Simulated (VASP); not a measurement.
# Ta3Ru (I4/mmm) in VASP: single point with PBEsol

Aim: the single point of Ta3Ru with PBEsol.

All numbers are computed with VASP 6.6.1; they aren't measurements. Logs are shortened: lines on timing, memory, paths and dates and some standing lists are left out, and cuts for length are marked.

## 1. The cell of the first run

The structure is tetragonal, space group I4/mmm (No. 139). Conventional cell: a = 4.972 Å, b = 4.972 Å, c = 6.392 Å, α = 90.00°, β = 90.00°, γ = 90.00°. Ta (site symmetry -4m2) has 10 Ta at 2.96 to 3.52 Å and 4 Ru at 2.96 Å within 3.9 Å. Within 3.9 Å of Ta (site symmetry 4/mmm) lie 8 Ta at 2.96 Å and 6 Ru at 3.20 to 3.52 Å. Within 3.9 Å of Ru (site symmetry 4/mmm) lie 14 Ta at 2.96 to 3.52 Å.

## 2. Single point, PBEsol (strain +0.1000 x Voigt [1, 1, 0, 0, 0, 0])

Input file INCAR:

```
ALGO = Normal
EDIFF = 1E-6
ENCUT = 500
GGA = PS
GGA_COMPAT = F
ISIF = 2
ISMEAR = 0
LASPH = T
LCHARG = F
LREAL = F
LWAVE = F
NBANDS = 32
NELM = 120
PREC = Accurate
SIGMA = 0.15
```

Input file KPOINTS:

```
k-points
0
Gamma
  14 14 14
```

Input file POSCAR:

```
Ta3Ru
1.0
    0.0000000000      3.5157540329      3.1961400299
    3.5157540329      0.0000000000      3.1961400299
    3.5157540329      3.5157540329      0.0000000000
Ta Ru
3 1
Direct
    0.2500000000      0.2500000000      0.2500000000
    0.7500000000      0.7500000000      0.7500000000
    0.5000000000      0.5000000000      0.5000000000
    0.0000000000      0.0000000000      0.0000000000
```

Potentials or basis: VASP PAW PBE potentials, release 64 (Ta_pv, Ru_pv).

On the command line:

```bash
$ cat potpaw_PBE.64/Ta_pv/POTCAR potpaw_PBE.64/Ru_pv/POTCAR > POTCAR
$ mpirun -np 1 vasp_std > vasp.out
```

OUTCAR:

```text
EDIFF = 1E-6
   ENCUT = 500
   GGA = PS
   ISIF = 2
   ISMEAR = 0
   LASPH = T
   LREAL = F
   NELM = 120
   PREC = Accurate

 ion  position               nearest neighbor table
   1  0.250  0.250  0.250-   4 2.96   4 2.96   4 2.96   3 2.96   4 2.96   3 2.96   3 2.96   3 2.96
                             2 3.20   2 3.20   2 3.52   2 3.52   2 3.52   2 3.52
   2  0.750  0.750  0.750-   3 2.96   3 2.96   3 2.96   3 2.96   4 2.96   4 2.96   4 2.96   4 2.96
                             1 3.20   1 3.20   1 3.52   1 3.52   1 3.52   1 3.52
   3  0.500  0.500  0.500-   1 2.96   1 2.96   1 2.96   1 2.96   2 2.96   2 2.96   2 2.96   2 2.96
                             4 3.20   4 3.20
   4  0.000  0.000  0.000-   2 2.96   2 2.96   2 2.96   1 2.96   2 2.96   1 2.96   1 2.96   1 2.96
                             3 3.20   3 3.20

  LATTYP: Found a body centered tetragonal cell.
 ALAT       =     4.9720270353
 C/A-ratio  =     1.2856486931

  Lattice vectors:

 A1 = (   0.0000000000,  -3.5157540329,  -3.1961400299)
 A2 = (   0.0000000000,   3.5157540329,  -3.1961400299)
 A3 = (   3.5157540329,   0.0000000000,   3.1961400299)

Analysis of symmetry for initial positions (statically):
=====================================================================
 Subroutine PRICEL returns:
 Original cell was already a primitive cell.

 Routine SETGRP: Setting up the symmetry group for a
 body centered tetragonal supercell.

 Subroutine GETGRP returns: Found 16 space group operations
 (whereof 16 operations were pure point group operations)
 out of a pool of 16 trial point group operations.

The static configuration has the point symmetry D_4h.

Analysis of symmetry for dynamics (positions and initial velocities):
=====================================================================
 Subroutine PRICEL returns:
 Original cell was already a primitive cell.

 Routine SETGRP: Setting up the symmetry group for a
 body centered tetragonal supercell.

 Subroutine GETGRP returns: Found 16 space group operations
 (whereof 16 operations were pure point group operations)
 out of a pool of 16 trial point group operations.

The dynamic configuration has the point symmetry D_4h.

 Subroutine INISYM returns: Found 16 space group operations
 (whereof 16 operations are pure point group operations),
 and found     1 'primitive' translations

----------------------------------------------------------------------------------------

                                     Primitive cell

  volume of cell :      79.0119

  direct lattice vectors                    reciprocal lattice vectors
     0.000000000  3.515754033  3.196140030    -0.142217002  0.142217002  0.156438703
     3.515754033  0.000000000  3.196140030     0.142217002 -0.142217002  0.156438703
     3.515754033  3.515754033  0.000000000     0.142217002  0.142217002 -0.156438703

  length of vectors
     4.751403741  4.751403741  4.972027035     0.254802707  0.254802707  0.254802707

  position of ions in fractional coordinates (direct lattice)
     0.250000000  0.250000000  0.250000000
     0.750000000  0.750000000  0.750000000
     0.500000000  0.500000000  0.500000000
     0.000000000  0.000000000  0.000000000

  ion indices of the primitive-cell ions
   primitive index   ion index
                 1           1
                 2           2
                 3           3
                 4           4

----------------------------------------------------------------------------------------

 KPOINTS: k-points

Automatic generation of k-mesh.
 Grid dimensions read from file:
 generate k-points for:   14   14   14

 Generating k-lattice:

  Cartesian coordinates                     Fractional coordinates (reciprocal lattice)
    -0.010158357  0.010158357  0.011174193     0.071428571  0.000000000  0.000000000
     0.010158357 -0.010158357  0.011174193     0.000000000  0.071428571  0.000000000
     0.010158357  0.010158357 -0.011174193     0.000000000  0.000000000  0.071428571

  Length of vectors
     0.018200193  0.018200193  0.018200193

  Shift w.r.t. Gamma in fractional coordinates (k-lattice)
     0.000000000  0.000000000  0.000000000

 Subroutine IBZKPT returns following result:
 ===========================================

 Found    244 irreducible k-points:

 Following reciprocal coordinates:
            Coordinates               Weight
  0.000000  0.000000  0.000000      1.000000
  0.071429  0.000000  0.000000      8.000000
  0.142857  0.000000  0.000000      8.000000
  0.214286  0.000000  0.000000      8.000000
  0.285714 -0.000000  0.000000      8.000000
  0.357143  0.000000  0.000000      8.000000
[... 16 lines left out ...]
  0.214286  0.142857  0.000000      8.000000
  0.285714  0.142857  0.000000      8.000000
 [... further k-points ...]
   k-points           NKPTS =    244   k-points in BZ     NKDIM =    244   number of bands    NBANDS=     32
   number of dos      NEDOS =    301   number of ions     NIONS =      4
   total plane-waves  NPLWV =  46656
   dimension x,y,z NGX =    36 NGY =   36 NGZ =   36
   dimension x,y,z NGXF=    72 NGYF=   72 NGZF=   72
   ions per type =               3   1
   NGX,Y,Z   is equivalent  to a cutoff of  12.60, 12.60, 12.04 a.u.
   NGXF,Y,Z  is equivalent  to a cutoff of  25.19, 25.19, 24.07 a.u.
 SYSTEM =  unknown system
   PREC   = accura    normal or accurate (medium, high low for compatibility)
   ISTART =      0    job   : 0-new  1-cont  2-samecut
   ICHARG =      2    charge: 1-file 2-atom 10-const
   ISPIN  =      1    spin polarized calculation?
   LNONCOLLINEAR =      F non collinear calculations
   LSORBIT =      F    spin-orbit coupling
   LASPH  =      T    aspherical Exc in radial PAW
   ENCUT  =  500.0 eV  36.75 Ry    6.06 a.u.   8.66  8.66  9.07*2*pi/ulx,y,z
   NELM   =    120;   NELMIN=  2; NELMDL= -5     # of ELM steps
   EDIFF  = 0.1E-05   stopping-criterion for ELM
   LREAL  =      F    real-space projection
   EDIFFG = 0.1E-04   stopping-criterion for IOM
   NSW    =      0    number of steps for IOM
   IBRION =     -1    ionic relax: 0-MD 1-quasi-New 2-CG
   NFREE  =      0    steps in history (QN), initial steepest desc. (CG)
   ISIF   =      2    stress and relaxation
   ISYM   =      2    0-nonsym 1-usesym 2-fastsym
   POTIM  = 0.5000    time-step for ionic-motion
   TEBEG  =    0.0;   TEEND  =   0.0 temperature during run
   PSTRESS=    0.0 pullay stress
   NELECT =      47.0000    total number of electrons
   NUPDOWN=      -1.0000    fix difference up-down
   EMIN   =  10.00;   EMAX   =-10.00  energy-range for DOS
   EFERMI =   0.00;   METHOD = LEGACY
   ISMEAR =     0;   SIGMA  =   0.15  broadening in eV -4-tet -1-fermi 0-gaus
   EFERMI_NEDOS =   21; number of points for ismear=-14 and -15
   IALGO  =     38    algorithm
   IMIX   =      4    mixing-type and parameters
     AMIX     =   0.40;   BMIX     =  1.00
     AMIX_MAG =   1.60;   BMIX_MAG =  1.00
  volume/ion in A,a.u.               =      19.75       133.30
  Fermi-wavevector in a.u.,A,eV,Ry     =   1.376818  2.601809 25.791581  1.895628
  Thomas-Fermi vector in A             =   2.502028
   LORBIT       =      0    0 simple, 1 ext, 2 COOP (PROOUT), +10 PAW based schemes
   GGA     = PS    functional components
   LHFCALC =     F    Hartree Fock is set to
   AEXX    =    0.0000 exact exchange contribution
   IVDW    =     0    specifies the selected vdW correction
   LEPSILON=     F    determine dielectric tensor
   LRPA    =     F    only Hartree local field effects (RPA)
 non-spin polarized calculation
 Gauss-broadening in eV      SIGMA  =   0.15
  energy-cutoff  :      500.00
  volume of cell :       79.01
 maximum number of plane-waves:      2028
   NGX = 17   NGY = 17   NGZ = 19

 number of electron      47.0000003 magnetization

 Free energy of the ion-electron system (eV)
  ---------------------------------------------------
  ext. energy  EPLUGINS =         0.00000000
  ---------------------------------------------------
  free energy    TOTEN  =       -46.95511281 eV

  energy without entropy =      -46.92195861  energy(sigma->0) =      -46.93853571

 E-fermi :   5.5429     XC(G=0): -12.2293

 val. band max:        5.5408988057   @ k =  -0.1429   0.4286   0.3571
 cond. band min:       5.5437197499   @ k =  -0.2143   0.0714   0.2143
 fundamental gap:      0.0028209443
 Fermi energy:         5.5429054547

 k-point     1 :       0.0000    0.0000    0.0000
  band No.  band energies     occupation
      1     -37.0319      2.00000
      2     -37.0319      2.00000
      3     -36.9798      2.00000
      4     -29.0402      2.00000
      5     -28.9765      2.00000
      6     -28.9765      2.00000
[... 24 lines left out ...]
     31       9.8407      0.00000
     32       9.8435      0.00000

 k-point     2 :       0.0714    0.0000    0.0000
  band No.  band energies     occupation
      1     -37.0319      2.00000
      2     -37.0319      2.00000
      3     -36.9798      2.00000
      4     -29.0426      2.00000
      5     -28.9844      2.00000
      6     -28.9790      2.00000
[... 24 lines left out ...]
     31       9.5395      0.00000
     32       9.7510      0.00000

 k-point     3 :       0.1429    0.0000    0.0000
  band No.  band energies     occupation
      1     -37.0320      2.00000
      2     -37.0319      2.00000
      3     -36.9798      2.00000
      4     -29.0461      2.00000
      5     -28.9968      2.00000
      6     -28.9829      2.00000
[... 24 lines left out ...]
     31       9.4169      0.00000
     32       9.5813      0.00000

 k-point     4 :       0.2143    0.0000    0.0000
  band No.  band energies     occupation
      1     -37.0321      2.00000
      2     -37.0318      2.00000
      3     -36.9799      2.00000
      4     -29.0447      2.00000
      5     -29.0092      2.00000
      6     -28.9870      2.00000
[... 654 lines left out ...]
     31       9.1525      0.00000
     32       9.1600      0.00000

 k-point    23 :       0.2143    0.1429    0.0000
  band No.  band energies     occupation
      1     -37.0323      2.00000
      2     -37.0323      2.00000
      3     -36.9794      2.00000
      4     -29.0335      2.00000
      5     -29.0328      2.00000
      6     -28.9662      2.00000
[... 24 lines left out ...]
     31       8.9597      0.00000
     32       9.1269      0.00000

 k-point    24 :       0.2857    0.1429    0.0000
  band No.  band energies     occupation
      1     -37.0325      2.00000
      2     -37.0323      2.00000
      3     -36.9795      2.00000
      4     -29.0441      2.00000
      5     -29.0377      2.00000
      6     -28.9520      2.00000
[... 24 lines left out ...]
     31       8.9080      0.00000
     32       9.0651      0.00000

 [... further k-points ...]

------------------------ aborting loop because EDIFF is reached ----------------------------------------

  FORCE on cell =-STRESS in cart. coord.  units (eV):
  Direction    XX          YY          ZZ          XY          YZ          ZX
  --------------------------------------------------------------------------------------
  -------------------------------------------------------------------------------------
  Total      -16.7724063    -16.7724063    -10.8194647      0.0000000      0.0000000      0.0000000
  in kB     -340.1051406   -340.1051406   -219.3934182      0.0000000      0.0000000      0.0000000
  external PRESSURE =    -299.8678998 kB  Pullay stress =       0.0000000 kB

 VOLUME and BASIS-vectors are now :
 -----------------------------------------------------------------------------
  energy-cutoff  :      500.00
  volume of cell :       79.01
      direct lattice vectors                 reciprocal lattice vectors
     0.000000000  3.515754033  3.196140030    -0.142217002  0.142217002  0.156438703
     3.515754033  0.000000000  3.196140030     0.142217002 -0.142217002  0.156438703
     3.515754033  3.515754033  0.000000000     0.142217002  0.142217002 -0.156438703

 POSITION                                       TOTAL-FORCE (eV/Angst)
 -----------------------------------------------------------------------------------
      1.75788      1.75788      1.59807         0.000000      0.000000      0.000000
      5.27363      5.27363      4.79421        -0.000000     -0.000000     -0.000000
      3.51575      3.51575      3.19614        -0.000000      0.000000      0.000000
      0.00000      0.00000      0.00000        -0.000000      0.000000      0.000000
 -----------------------------------------------------------------------------------
    total drift:                                0.000000      0.000000      0.000000

  FREE ENERGIE OF THE ION-ELECTRON SYSTEM (eV)
  ---------------------------------------------------
  free  energy   TOTEN  =       -46.9551128139 eV

  energy  without entropy=      -46.9219586054  energy(sigma->0) =      -46.93853571
```

Run time: 15 min. Hardware: 1 thread of Oxide Virtual Turin-like, shared host; peak memory 0.55 GiB.

Results:

| Property | Result |
| --- | --- |
| Free energy | -46.9551 eV |
| Pressure | -30.0 GPa |
| Band gap on the k mesh | zero (an odd number of electrons rules out a gap without spin polarisation) |

Levels at points of the mesh, in eV from the Fermi level:
| k point | band 20 | band 21 | band 22 | band 23 | band 24 | band 25 | band 26 | band 27 | band 28 | band 29 |
| --- | --- | --- | --- | --- | --- | --- | --- | --- | --- | --- |
| (0.00, 0.00, 0.00) | -1.75 | -1.26 | -0.57 | 0.18 | 0.18 | 0.54 | 0.74 | 3.38 | 3.66 | 3.99 |
| (0.50, 0.00, 0.00) | -1.95 | -1.63 | -1.59 | -1.34 | -0.84 | 1.14 | 1.19 | 1.96 | 2.31 | 2.42 |
| (0.50, 0.50, 0.00) | -0.74 | -0.17 | -0.17 | -0.02 | 0.24 | 0.26 | 0.26 | 0.54 | 0.54 | 2.05 |
| (0.50, 0.00, 0.50) | -1.16 | -0.43 | 0.21 | 0.33 | 0.49 | 0.51 | 1.10 | 1.13 | 1.48 | 2.48 |

Caveat: the cell differs from its parent crystal (strain +0.1000 x Voigt [1, 1, 0, 0, 0, 0]); the stress differs along the axes, from -34 to -22 GPa; the PAW data sets were made with another functional, which shifts forces and pressure a little; spin-orbit coupling is left out, which moves the levels of the heavy elements.
